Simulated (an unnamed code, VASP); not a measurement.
## Zn10In18O37 (partly crystallised 47In2O3-53ZnO (mol %)): VASP beside the unnamed code

Wanted: the spread between two codes on one cell, functional and k mesh. The structure shown is the start of the unnamed-code relaxation below; VASP solves that cell, so the two are compared at the walk's first step.

Main program and level: unnamed code; plane waves, with VASP 6.6.1 beside it; PBE.

## 1. Set-up

The cell holds 65 atoms: 18 In, 10 Zn and 37 O. Cell: a = 9.691 Å, b = 9.460 Å, c = 9.381 Å, α = 89.7°, β = 88.3°, γ = 84.9°. As first built, before any earlier steps moved the atoms or strained the cell (in the runner's words): 65 atoms (18 Sc, 10 Zn, 37 O) placed at random at 4.13 g/cm^3, melted at 5000 K for 10 ps at fixed volume with the Morse and Coulomb pair potential with partial charges (Pedone, Malavasi, Menziani, Cormack and Segre, J. Phys. Chem. B 110, 11780 (2006)). Quenched from 5000 K to 300 K at 300 K/ps and fixed volume, held 10 ps at zero pressure, then minimised at fixed cell. Then Sc was replaced by In and the cell scaled by 1.027 (the potential has no terms for the new elements, so the cell is a start for a DFT relaxation).

## 2. The unnamed code: relaxation, PBE

The unnamed code runs on its PAW soft_1 files.

The two programs are compared at the cell with which this relaxation starts, whose forces are those of its first step.

File input.yaml:

```yaml
crystal:
  lattice:
    - [9.68072, 0.42623, 0.13818]
    - [0.42623, 9.45042, 0.0175]
    - [0.13818, 0.0175, 9.37958]
  atoms:
    - { symbol: In, position: [0.7873, 0.55871, 0.31635] }
    - { symbol: In, position: [0.04929, 0.07843, 0.18478] }
    - { symbol: In, position: [0.29337, 0.54686, 0.91857] }
    - { symbol: In, position: [0.26482, 0.91331, 0.47845] }
    - { symbol: In, position: [0.60256, 0.90504, 0.46721] }
    - { symbol: In, position: [0.94854, 0.58132, 0.97979] }
    - { symbol: In, position: [0.75849, 0.06295, 0.71233] }
    - { symbol: In, position: [0.93722, 0.87883, 0.45186] }
    - { symbol: In, position: [0.24169, 0.54202, 0.47599] }
    - { symbol: In, position: [0.39614, 0.24698, 0.58734] }
    - { symbol: In, position: [0.96864, 0.25243, 0.46256] }
    - { symbol: In, position: [0.1379, 0.72874, 0.20394] }
    - { symbol: In, position: [0.06524, 0.37192, 0.74122] }
    - { symbol: In, position: [0.41994, 0.06748, 0.20028] }
    - { symbol: In, position: [0.09685, 0.87971, 0.82154] }
    - { symbol: In, position: [0.76509, 0.92393, 0.09081] }
    - { symbol: In, position: [0.62327, 0.57559, 0.96706] }
    - { symbol: In, position: [0.47075, 0.67294, 0.6731] }
    - { symbol: Zn, position: [0.13809, 0.38721, 0.18176] }
    - { symbol: Zn, position: [0.44779, 0.91587, 0.83484] }
    - { symbol: Zn, position: [0.23534, 0.16449, 0.93903] }
    - { symbol: Zn, position: [0.79532, 0.24652, 0.03991] }
    - { symbol: Zn, position: [0.46031, 0.41958, 0.23183] }
    - { symbol: Zn, position: [0.69904, 0.20372, 0.33616] }
    - { symbol: Zn, position: [0.71231, 0.38149, 0.64677] }
    - { symbol: Zn, position: [0.53502, 0.22754, 0.91631] }
    - { symbol: Zn, position: [0.46918, 0.74059, 0.24675] }
    - { symbol: Zn, position: [0.80834, 0.7027, 0.69336] }
    - { symbol: O, position: [0.23508, 0.18647, 0.15498] }
    - { symbol: O, position: [0.82065, 0.1099, 0.18408] }
    - { symbol: O, position: [0.427, 0.06689, 0.96444] }
    - { symbol: O, position: [0.07592, 0.04391, 0.43061] }
    - { symbol: O, position: [0.44609, 0.71113, 0.9051] }
    - { symbol: O, position: [0.59244, 0.90456, 0.23432] }
    - { symbol: O, position: [0.41717, 0.06313, 0.45099] }
    - { symbol: O, position: [0.47034, 0.41893, 0.98181] }
    - { symbol: O, position: [0.79689, 0.43046, 0.98617] }
    - { symbol: O, position: [0.7609, 0.37491, 0.43609] }
    - { symbol: O, position: [0.97065, 0.58113, 0.20409] }
    - { symbol: O, position: [0.92088, 0.88595, 0.69054] }
    - { symbol: O, position: [0.13213, 0.71422, 0.97377] }
    - { symbol: O, position: [0.89095, 0.251, 0.67884] }
    - { symbol: O, position: [0.76031, 0.04981, 0.47992] }
    - { symbol: O, position: [0.44779, 0.75065, 0.46666] }
    - { symbol: O, position: [0.12956, 0.41254, 0.95966] }
    - { symbol: O, position: [0.96632, 0.57781, 0.75659] }
    - { symbol: O, position: [0.24393, 0.22428, 0.74151] }
    - { symbol: O, position: [0.7202, 0.09168, 0.92845] }
    - { symbol: O, position: [0.96392, 0.87671, 0.21876] }
    - { symbol: O, position: [0.66056, 0.56661, 0.72449] }
    - { symbol: O, position: [0.42333, 0.40953, 0.44675] }
    - { symbol: O, position: [0.98486, 0.29142, 0.24801] }
    - { symbol: O, position: [0.78121, 0.73122, 0.46556] }
    - { symbol: O, position: [0.60703, 0.88563, 0.69414] }
    - { symbol: O, position: [0.26684, 0.53253, 0.22665] }
    - { symbol: O, position: [0.59535, 0.57814, 0.20546] }
    - { symbol: O, position: [0.13276, 0.74086, 0.44328] }
    - { symbol: O, position: [0.11119, 0.38831, 0.52147] }
    - { symbol: O, position: [0.07187, 0.05106, 0.95712] }
    - { symbol: O, position: [0.58314, 0.23566, 0.70253] }
    - { symbol: O, position: [0.55083, 0.23242, 0.20738] }
    - { symbol: O, position: [0.30178, 0.87088, 0.23537] }
    - { symbol: O, position: [0.77289, 0.73933, 0.97321] }
    - { symbol: O, position: [0.28242, 0.88139, 0.70453] }
    - { symbol: O, position: [0.30756, 0.54484, 0.69402] }
kpoints:
  mp_grid: { grid: [2, 2, 2] }
hamiltonian:
  xc: pbe
  pseudopotentials: { kind: paw, paw: { folder: soft_1 } }
scf:
  occupations: { method: fermi_dirac, width: 0.025 }
output:
  forces: true
  eigenvalues: true
  stress: true
relax:
  f_tol: 0.05
  max_steps: 70
```

On the command line:

```console
dft run input.yaml --threads 16 --pin off --max-ram 31232MiB --backend cpu --events-out ev --progress --plain --runs-dir out
```

Numbers of over 12 decimals in the logs are rounded to 6 here.

Log:

```text
Warning: output.stress: scf.convergence.dr2_threshold = 1e-7 eV (the SCF's general default) is looser than the 6.5e-9 eV advised for a printed stress (1e-10 eV for each atom of the cell: 65). What an SCF threshold leaves in a stress goes as its square root, and in the free energy as the threshold itself, and one threshold admits the most on a small cell: [figures from the program's tests cut] Every solve of this run  [...]
Engine: dft, aarch64-unknown-linux-gnu
Pseudopotentials: kind: paw
Pseudopotential: In, paw, valence charge 13, recommended cutoff 420 eV (normal), soft_1/In.paw
Pseudopotential: Zn, paw, valence charge 12, recommended cutoff 420 eV (normal), soft_1/Zn.paw
Pseudopotential: O, paw, valence charge 6, recommended cutoff 420 eV (normal), soft_1/O.paw
Functional definition: PBE
  parameter kappa = 0.804
  parameter beta = 0.066725
  exchange = pbe_x(kappa = kappa, mu = beta*pi^2/3)
  correlation = pbe_c(beta = beta)
Crystal: 65 atoms, lattice volume = 856.223 Å³
Basis set: ecut = 420 eV, 16735 PW (Γ), exchange–correlation on 144×128×128 points (8 copies of the dense FFT grid, shifted against one another)
Bands: 353, of which v1, the nominal top of the filled ones, is band 288 counted from 1 (287 counted from 0)
Symmetry: 1 space group operations
Space group: P1 (ITA 1), of the structure as read, at distance tolerance 9.5e-5 Å
k-points: 8
Non-local potential: In, projectors of the file, l = 0: 2, l = 1: 2, l = 2: 2, l = 3: 1
Non-local potential: Zn, projectors of the file, l = 0: 2, l = 1: 2, l = 2: 3, l = 3: 1
Non-local potential: O, projectors of the file, l = 0: 2, l = 1: 2, l = 2: 1
PAW form: soft (Blöchl's): semilocal exchange-correlation on the pseudo side does not see the compensation charge
PAW one-centre angular grid: In, 590 points (default); XC on 64 Gauss nodes
PAW one-centre angular grid: Zn, 590 points (default); XC on 64 Gauss nodes
PAW one-centre angular grid: O, 110 points (default); XC on 64 Gauss nodes
Initial density: superposition of atomic densities (chi_scale 0.1, normalization cell, long waves kept (reshape's long-wave potential 0.23 eV rms))
Initial wavefunctions: pseudopotential atomic-orbital guess
Functional: x = pbe(κ = 0.804, μ = 0.219515), c = pbe(β = 0.066725)
SCF iter   1: F=—  HF=-154955.654280 eV  |F-HF|=—  |Δ(HF+E_count)|=         —  Δρ=7.84e-2  dr2=3.48e1  ethr=3.10e-3  ⟨swp⟩=6.0  Hψ=10955  notcnv=0  defer=31
preconditioner: auto → Resta (q_TF=auto, 2.554 Å⁻¹)  ε∞=4.8  [insulator: Δε(μ)=0.923 eV  Ē_g=15.536 eV  σ=0.025 eV  W_gap=1.00  n_scr=244 (ndim 8)  ℏωp=30.5 eV  f_vac=0.013  D(μ)=0.00/eV (n_scr^D=0)  ε∞_Penn≈4.8]
SCF iter   2: F=—  HF=-154947.478697 eV  |F-HF|=—  |Δ(HF+E_count)|=    8.18e0  Δρ=3.01e-2  dr2=6.04e0  ethr=3.10e-3  ⟨swp⟩=2.0  Hψ=4583  notcnv=0  defer=473
SCF iter   3: F=—  HF=-154946.087888 eV  |F-HF|=—  |Δ(HF+E_count)|=    1.39e0  Δρ=1.58e-2  dr2=1.73e0  ethr=1.05e-3  ⟨swp⟩=2.0  Hψ=4580  notcnv=0  defer=476
SCF iter   4: F=—  HF=-154945.769833 eV  |F-HF|=—  |Δ(HF+E_count)|=   3.18e-1  Δρ=5.82e-3  dr2=2.03e-1  ethr=3.00e-4  ⟨swp⟩=3.1  Hψ=3710  notcnv=0  defer=476
SCF iter   5: F=—  HF=-154945.857359 eV  |F-HF|=—  |Δ(HF+E_count)|=   8.75e-2  Δρ=3.07e-3  dr2=5.70e-2  ethr=3.53e-5  ⟨swp⟩=2.0  Hψ=4579  notcnv=0  defer=477
SCF iter   6: F=—  HF=-154945.859943 eV  |F-HF|=—  |Δ(HF+E_count)|=   2.58e-3  Δρ=1.18e-3  dr2=1.03e-2  ethr=9.89e-6  ⟨swp⟩=2.0  Hψ=4681  notcnv=0  defer=477
SCF iter   7: F=—  HF=-154945.861254 eV  |F-HF|=—  |Δ(HF+E_count)|=   1.31e-3  Δρ=4.89e-4  dr2=2.00e-3  ethr=1.79e-6  ⟨swp⟩=2.0  Hψ=4392  notcnv=0  defer=477
SCF iter   8: F=—  HF=-154945.863154 eV  |F-HF|=—  |Δ(HF+E_count)|=   1.90e-3  Δρ=4.35e-4  dr2=1.29e-3  ethr=3.47e-7  ⟨swp⟩=2.0  Hψ=4651  notcnv=0  defer=477
SCF iter   9: F=-154945.863224 eV  HF=-154945.863188 eV  |F-HF|=3.58e-5  |Δ(HF+E_count)|=   3.37e-5  Δρ=9.28e-5  dr2=5.55e-5  ethr=1.09e-8  ⟨swp⟩=10.6  Hψ=18195  notcnv=0
SCF 1 converged in 9 iterations: F = -154945.863224 eV  dr2 = 5.55e-5
[...]
k-point 7: bands = [... 284 lower, 7.8857, 7.9448, 8.1396, 8.1785, 10.8728, 10.9898, 11.0338, 11.1582, ... 61 higher]
--- Relaxed structure (6 steps of the walk, 5 accepted, 0 SCFs on fresh bases) ---
  F+E_penalty+E_count = -154945.97196381 eV   max|allowed force component| = 2.996e-2 eV/Å
  atoms:
    - { symbol: In, position: [0.788614, 0.557862, 0.318165] }
    - { symbol: In, position: [0.050213, 0.077384, 0.185986] }
    - { symbol: In, position: [0.293509, 0.546498, 0.922264] }
    - { symbol: In, position: [0.264622, 0.915134, 0.478212] }
    - { symbol: In, position: [0.602504, 0.902025, 0.466794] }
    - { symbol: In, position: [0.949580, 0.579583, 0.976332] }
    - { symbol: In, position: [0.759717, 0.065263, 0.714059] }
    - { symbol: In, position: [0.936149, 0.878021, 0.452819] }
    - { symbol: In, position: [0.245686, 0.543675, 0.474081] }
    - { symbol: In, position: [0.395965, 0.249305, 0.588826] }
    - { symbol: In, position: [0.965760, 0.252761, 0.460306] }
    - { symbol: In, position: [0.137529, 0.729726, 0.203006] }
    - { symbol: In, position: [0.066911, 0.372745, 0.736397] }
    - { symbol: In, position: [0.419639, 0.067450, 0.200668] }
    - { symbol: In, position: [0.098003, 0.882245, 0.821401] }
    - { symbol: In, position: [0.765891, 0.922492, 0.089827] }
    - { symbol: In, position: [0.624252, 0.574909, 0.966404] }
    - { symbol: In, position: [0.466840, 0.674882, 0.675165] }
    - { symbol: Zn, position: [0.135612, 0.390064, 0.185443] }
    - { symbol: Zn, position: [0.448968, 0.917080, 0.838140] }
    - { symbol: Zn, position: [0.232437, 0.172736, 0.940746] }
    - { symbol: Zn, position: [0.802121, 0.247979, 0.049347] }
    - { symbol: Zn, position: [0.461864, 0.418932, 0.227924] }
    - { symbol: Zn, position: [0.694112, 0.202946, 0.339911] }
    - { symbol: Zn, position: [0.712260, 0.382802, 0.650303] }
    - { symbol: Zn, position: [0.540148, 0.226874, 0.922778] }
    - { symbol: Zn, position: [0.467159, 0.738770, 0.242505] }
    - { symbol: Zn, position: [0.804265, 0.708352, 0.701213] }
    - { symbol: O, position: [0.234182, 0.190322, 0.160768] }
    - { symbol: O, position: [0.819898, 0.106769, 0.190235] }
    - { symbol: O, position: [0.423741, 0.069673, 0.965636] }
    - { symbol: O, position: [0.075552, 0.045086, 0.429597] }
    - { symbol: O, position: [0.444025, 0.712795, 0.911126] }
    - { symbol: O, position: [0.592263, 0.901605, 0.232714] }
    - { symbol: O, position: [0.419462, 0.063599, 0.450597] }
    - { symbol: O, position: [0.470644, 0.418531, 0.984748] }
    - { symbol: O, position: [0.799198, 0.426878, 0.976155] }
    - { symbol: O, position: [0.757910, 0.374984, 0.438306] }
    - { symbol: O, position: [0.971662, 0.580312, 0.202484] }
    - { symbol: O, position: [0.922028, 0.888544, 0.690993] }
    - { symbol: O, position: [0.131252, 0.714655, 0.972421] }
    - { symbol: O, position: [0.891868, 0.251121, 0.679122] }
    - { symbol: O, position: [0.759128, 0.050024, 0.481692] }
    - { symbol: O, position: [0.444902, 0.746810, 0.464226] }
    - { symbol: O, position: [0.131521, 0.407343, 0.958178] }
    - { symbol: O, position: [0.968964, 0.580246, 0.751283] }
    - { symbol: O, position: [0.239212, 0.215204, 0.735874] }
    - { symbol: O, position: [0.722141, 0.091395, 0.931197] }
    - { symbol: O, position: [0.961663, 0.874475, 0.218556] }
    - { symbol: O, position: [0.657878, 0.568035, 0.726101] }
    - { symbol: O, position: [0.427965, 0.409410, 0.444086] }
    - { symbol: O, position: [0.977395, 0.294567, 0.242955] }
[...]
- { symbol: O, position: [0.113513, 0.387773, 0.513541] }
    - { symbol: O, position: [0.068917, 0.054341, 0.957657] }
    - { symbol: O, position: [0.582711, 0.235812, 0.705636] }
    - { symbol: O, position: [0.553558, 0.231242, 0.201467] }
    - { symbol: O, position: [0.299630, 0.873511, 0.233050] }
    - { symbol: O, position: [0.774195, 0.740066, 0.964914] }
    - { symbol: O, position: [0.285832, 0.876528, 0.704157] }
    - { symbol: O, position: [0.308941, 0.536147, 0.695592] }
```

Elapsed: 2.1 min, on 16 threads of Arm Neoverse V2, shared host; peak memory 9.9 GiB.

Reading the cycles: dr2 is the Hartree energy of the density residual (eV), the measure of convergence; HF is the Harris–Foulkes estimate of the energy, which meets the free energy F at convergence.

(Continued in part 2 of 2.)

[Lines on the potential files, build, host, timing and source positions are cut from VASP's logs without a mark.]

[Logs are printed without paths, hosts, clocks, repeated set-up lines and the standing remarks that a program may print on its own settings, such as how far it seeks lower states.]

[Hosts, paths, dates, database ids (printed as entryN), source tags and the programs' standing remarks are cut or masked in the printed files.]

[VASP runs that did not converge can be left out without a line of their own.]
